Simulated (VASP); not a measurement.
# CuSn7O15 (a cell with a defect) in VASP: notebook, part 2 of 2

VASP 6.6.1.

### 4 Single point, PBE

Input file INCAR:

```
SYSTEM = CuSn7O15
PREC = Accurate
ENCUT = 520
EDIFF = 1E-6
ISMEAR = -1
SIGMA = 0.01
LREAL = .FALSE.
LASPH = .TRUE.
NELM = 120
ALGO = Normal
ISIF = 2
LWAVE = .FALSE.
LCHARG = .TRUE.
GGA = PE
LELF = .TRUE.
LVHAR = .TRUE.
NBANDS = 116
NELECT = 198.0
GGA_COMPAT = .FALSE.
```

Input file KPOINTS:

```
Automatic mesh
0
Gamma
  1 1 1
  0.25 0.25 0.25
```

Input file POSCAR:

```
CuSn7O15
1.0
    4.8274600320      4.8274600320      0.0000000000
   -4.8274600320      4.8274600320      0.0000000000
    0.0000000000      0.0000000000      6.4759066843
Sn O Cu
7 15 1
Direct
    0.0172423927      0.4983256326      0.2362319438
    0.4955710881     -0.0023438589      0.2543141091
   -0.0078946681     -0.0013858634     -0.0003060333
    0.5131631234      0.4987960001     -0.0007655411
    0.0163595751      0.4986318475      0.7641345671
    0.4962830038     -0.0005038896      0.7440563231
   -0.0045860075     -0.0011099737      0.4995161093
   -0.0074128920      0.8023757993      0.2493850383
    0.5123193835      0.3142445435      0.2658423048
   -0.0119016184      0.1944033237      0.2494089570
    0.5051096235      0.6798973869      0.2661702451
    0.3023666281      0.0009499466     -0.0011638868
    0.8172562563      0.5012619795      0.0003904072
    0.2088414656      0.4946668755     -0.0002441275
    0.6840608197     -0.0041639191     -0.0005855596
   -0.0076697593      0.8025884864      0.7498301675
    0.5152533137      0.3179292103      0.7311590360
   -0.0133649349      0.1948223389      0.7498636683
    0.5074038464      0.6823702315      0.7320201962
    0.2993214101      0.0023228280      0.4997808623
    0.1548865325      0.4966903908      0.5005249325
    0.6916094611     -0.0055274096      0.4989091004
    0.4955909395      0.4984196979      0.4986093576
```

Started as:

```bash
> cat potpaw_PBE.64/Sn_d/POTCAR potpaw_PBE.64/O/POTCAR potpaw_PBE.64/Cu/POTCAR > POTCAR
> mpirun -np 1 vasp_std > vasp.out
```

Wall time 7 min (1 thread of Intel Xeon Platinum 8375C at 2.90GHz (Ice Lake), shared host); peak memory 0.39 GiB.

Results (log left out):

```
Free energy   : -143.2668 eV
Largest force : 0.161 eV/Å
```

Forces in eV/Å, atoms in the order of the input:
```
Sn   0.013 -0.001  0.000
Sn  -0.014 -0.002  0.007
Sn   0.004  0.002 -0.036
Sn  -0.008 -0.016 -0.030
Sn  -0.004 -0.020 -0.016
Sn  -0.002  0.003 -0.007
Sn   0.005 -0.009  0.033
O   -0.009 -0.014  0.017
O   -0.051  0.067 -0.002
O   -0.022  0.023 -0.005
O   -0.047  0.100 -0.022
O   -0.005 -0.018  0.014
O   -0.021 -0.029  0.016
O    0.020  0.035 -0.018
O    0.001  0.020  0.002
O   -0.015 -0.018 -0.006
O    0.098 -0.125  0.029
O    0.019  0.008  0.005
O    0.037 -0.021  0.034
O   -0.004 -0.035 -0.019
O    0.030  0.028 -0.039
O   -0.002  0.037  0.001
Cu  -0.023 -0.016  0.044
```

Levels at points of the mesh, in eV from the Fermi level:
```tsv
k point	band 96	band 97	band 98	band 99	band 100	band 101	band 102	band 103
(0.25, 0.25, 0.25)	-0.73	-0.68	-0.51	-0.31	0.37	1.94	3.33	3.75
```

Caveat: the k points lie up to 0.97 Å⁻¹ apart; the cell carries a net charge on a neutralising background, which shifts energy and pressure; the cell is charged against a uniform background, so pressure and absolute levels hang on convention; spin-orbit coupling is left out, which moves the levels of the heavy elements.

### 5 Relaxation of the atoms, PBE

Input file INCAR:

```
SYSTEM = CuSn7O15
PREC = Accurate
ENCUT = 520
EDIFF = 1E-7
ISMEAR = -1
SIGMA = 0.01
LREAL = .False.
LASPH = .True.
NELM = 120
ALGO = Normal
ISIF = 2
LWAVE = .False.
LCHARG = .False.
GGA = PE
IBRION = 2
NSW = 100
EDIFFG = -0.03
GGA_COMPAT = .False.
NELMIN = 4
```

KPOINTS is that of step 4.

Input file POSCAR:

```
CuSn7O15
1.0
    4.8274600300      4.8274600300      0.0000000000
   -4.8274600300      4.8274600300      0.0000000000
    0.0000000000      0.0000000000      6.4759066800
Sn O Cu
7 15 1
Direct
    0.0000000000      0.5000000000      0.2500000000
    0.5000000000      0.0000000000      0.2500000000
    0.0000000000      0.0000000000      0.0000000000
    0.5000000000      0.5000000000      0.0000000000
    0.0000000000      0.5000000000      0.7500000000
    0.5000000000      0.0000000000      0.7500000000
    0.0000000000      0.0000000000      0.5000000000
    0.0000000000      0.8065971000      0.2500000000
    0.5000000000      0.3065971000      0.2500000000
    0.0000000000      0.1934029000      0.2500000000
    0.5000000000      0.6934029000      0.2500000000
    0.3065971000      0.0000000000      0.0000000000
    0.8065971000      0.5000000000      0.0000000000
    0.1934029000      0.5000000000      0.0000000000
    0.6934029000      0.0000000000      0.0000000000
    0.0000000000      0.8065971000      0.7500000000
    0.5000000000      0.3065971000      0.7500000000
    0.0000000000      0.1934029000      0.7500000000
    0.5000000000      0.6934029000      0.7500000000
    0.3065971000      0.0000000000      0.5000000000
    0.1934029000      0.5000000000      0.5000000000
    0.6934029000      0.0000000000      0.5000000000
    0.5000000000      0.5000000000      0.5000000000
```

Started as:

```bash
> cat potpaw_PBE.64/Sn_d/POTCAR potpaw_PBE.64/O/POTCAR potpaw_PBE.64/Cu/POTCAR > POTCAR
> mpirun -np 1 vasp_std > vasp.out
```

Run time: 19 min. Hardware: 1 thread of Intel Xeon Platinum 8375C at 2.90GHz (Ice Lake), shared host; peak memory 0.4 GiB.

It converged, with:

| Property | Result |
| --- | --- |
| Free energy | -137.6213 eV |
| Energy gained by relaxing | 28.0 meV/atom |
| Ionic steps | 21 |
| Pressure after relaxing | -0.4 GPa |
| Largest force after relaxing | 0.021 eV/Å |
| Band gap on the k mesh | zero (an odd number of electrons rules out a gap without spin polarisation) |

Forces in eV/Å, atoms in the order of the input:
```
Sn   0.003  0.003 -0.020
Sn   0.005  0.005 -0.003
Sn  -0.006 -0.006  0.000
Sn   0.012  0.012  0.000
Sn   0.003  0.003  0.020
Sn   0.005  0.005  0.003
Sn  -0.015 -0.015  0.000
O    0.007  0.002  0.004
O    0.002 -0.012 -0.008
O    0.002  0.007  0.004
O   -0.012  0.002 -0.008
O   -0.008 -0.008  0.000
O    0.009  0.009  0.000
O    0.003  0.003  0.000
O    0.004  0.004  0.000
O    0.007  0.002 -0.004
O    0.002 -0.012  0.008
O    0.002  0.007 -0.004
O   -0.012  0.002  0.008
O   -0.009 -0.009  0.000
O    0.007  0.007  0.000
O   -0.008 -0.008  0.000
Cu  -0.004 -0.004  0.000
```

Stress tensor (GPa, compression positive):
```
-1.36  3.52  0.00
 3.52 -1.36  0.00
 0.00  0.00  1.42
```

Step by step:
```csv
step,energy change (eV),largest force (eV/Å),pressure (GPa)
1,0.0000,1.9480,-1.93
2,-0.4224,1.3951,-0.93
3,-0.4225,1.4344,-0.91
4,-0.5627,0.6925,-0.77
5,-0.5690,0.9674,-0.70
6,-0.6125,0.7695,-0.35
7,-0.6224,0.2320,-0.48
8,-0.6339,0.1394,-0.33
9,-0.6339,0.1387,-0.33
10,-0.6374,0.0702,-0.29
11,-0.6375,0.1077,-0.28
12,-0.6395,0.0554,-0.30
13,-0.6398,0.0780,-0.31
14,-0.6417,0.0515,-0.35
15,-0.6427,0.0607,-0.38
16,-0.6435,0.0389,-0.41
17,-0.6435,0.0458,-0.41
18,-0.6438,0.0403,-0.42
19,-0.6438,0.0417,-0.42
20,-0.6439,0.0466,-0.44
21,-0.6440,0.0212,-0.43
```

Final structure:
```
Sn O Cu
1.0
     4.82746    4.82746    0.00000
    -4.82746    4.82746    0.00000
     0.00000    0.00000    6.47591
Sn O Cu
7 15 1
Direct
  0.01510 0.50000 0.23713
  0.49891 0.00000 0.25223
  0.99413 0.00000 0.00000
  0.51119 0.50000 0.00000
  0.01510 0.50000 0.76287
  0.49891 0.00000 0.74777
  0.99810 0.00000 0.50000
  0.99149 0.80357 0.25091
  0.50840 0.31026 0.25606
  0.99149 0.19643 0.25091
  0.50840 0.68974 0.25606
  0.29967 0.00000 0.00000
  0.81793 0.50000 0.00000
  0.20482 0.50000 0.00000
  0.69135 0.00000 0.00000
  0.99149 0.80357 0.74909
  0.50840 0.31026 0.74394
  0.99149 0.19643 0.74909
  0.50840 0.68974 0.74394
  0.30072 0.00000 0.50000
  0.15820 0.50000 0.50000
  0.69525 0.00000 0.50000
  0.49450 0.50000 0.50000
```

Levels at points of the mesh, in eV from the Fermi level:
```csv
k point,band 95,band 96,band 97,band 98,band 99,band 100,band 101,band 102,band 103,band 104
"(0.25, 0.25, 0.25)",-1.70,-1.45,-1.17,-1.01,-0.93,0.00,0.79,2.26,2.57,3.24
```

Caveat: the k points lie up to 0.97 Å⁻¹ apart, too coarse for converged energies and pressures of a metal; spin-orbit coupling is left out, which moves the levels of the heavy elements; an odd number of electrons without spin polarisation forces a metal; a magnetic or distorted state may lie lower; semilocal functionals often make such compounds metallic where correlation or magnetic order opens a gap, which also shifts bond lengths. With open d or f shells a metallic result of PBE can be an artefact of self-interaction; +U or a hybrid may open a gap.
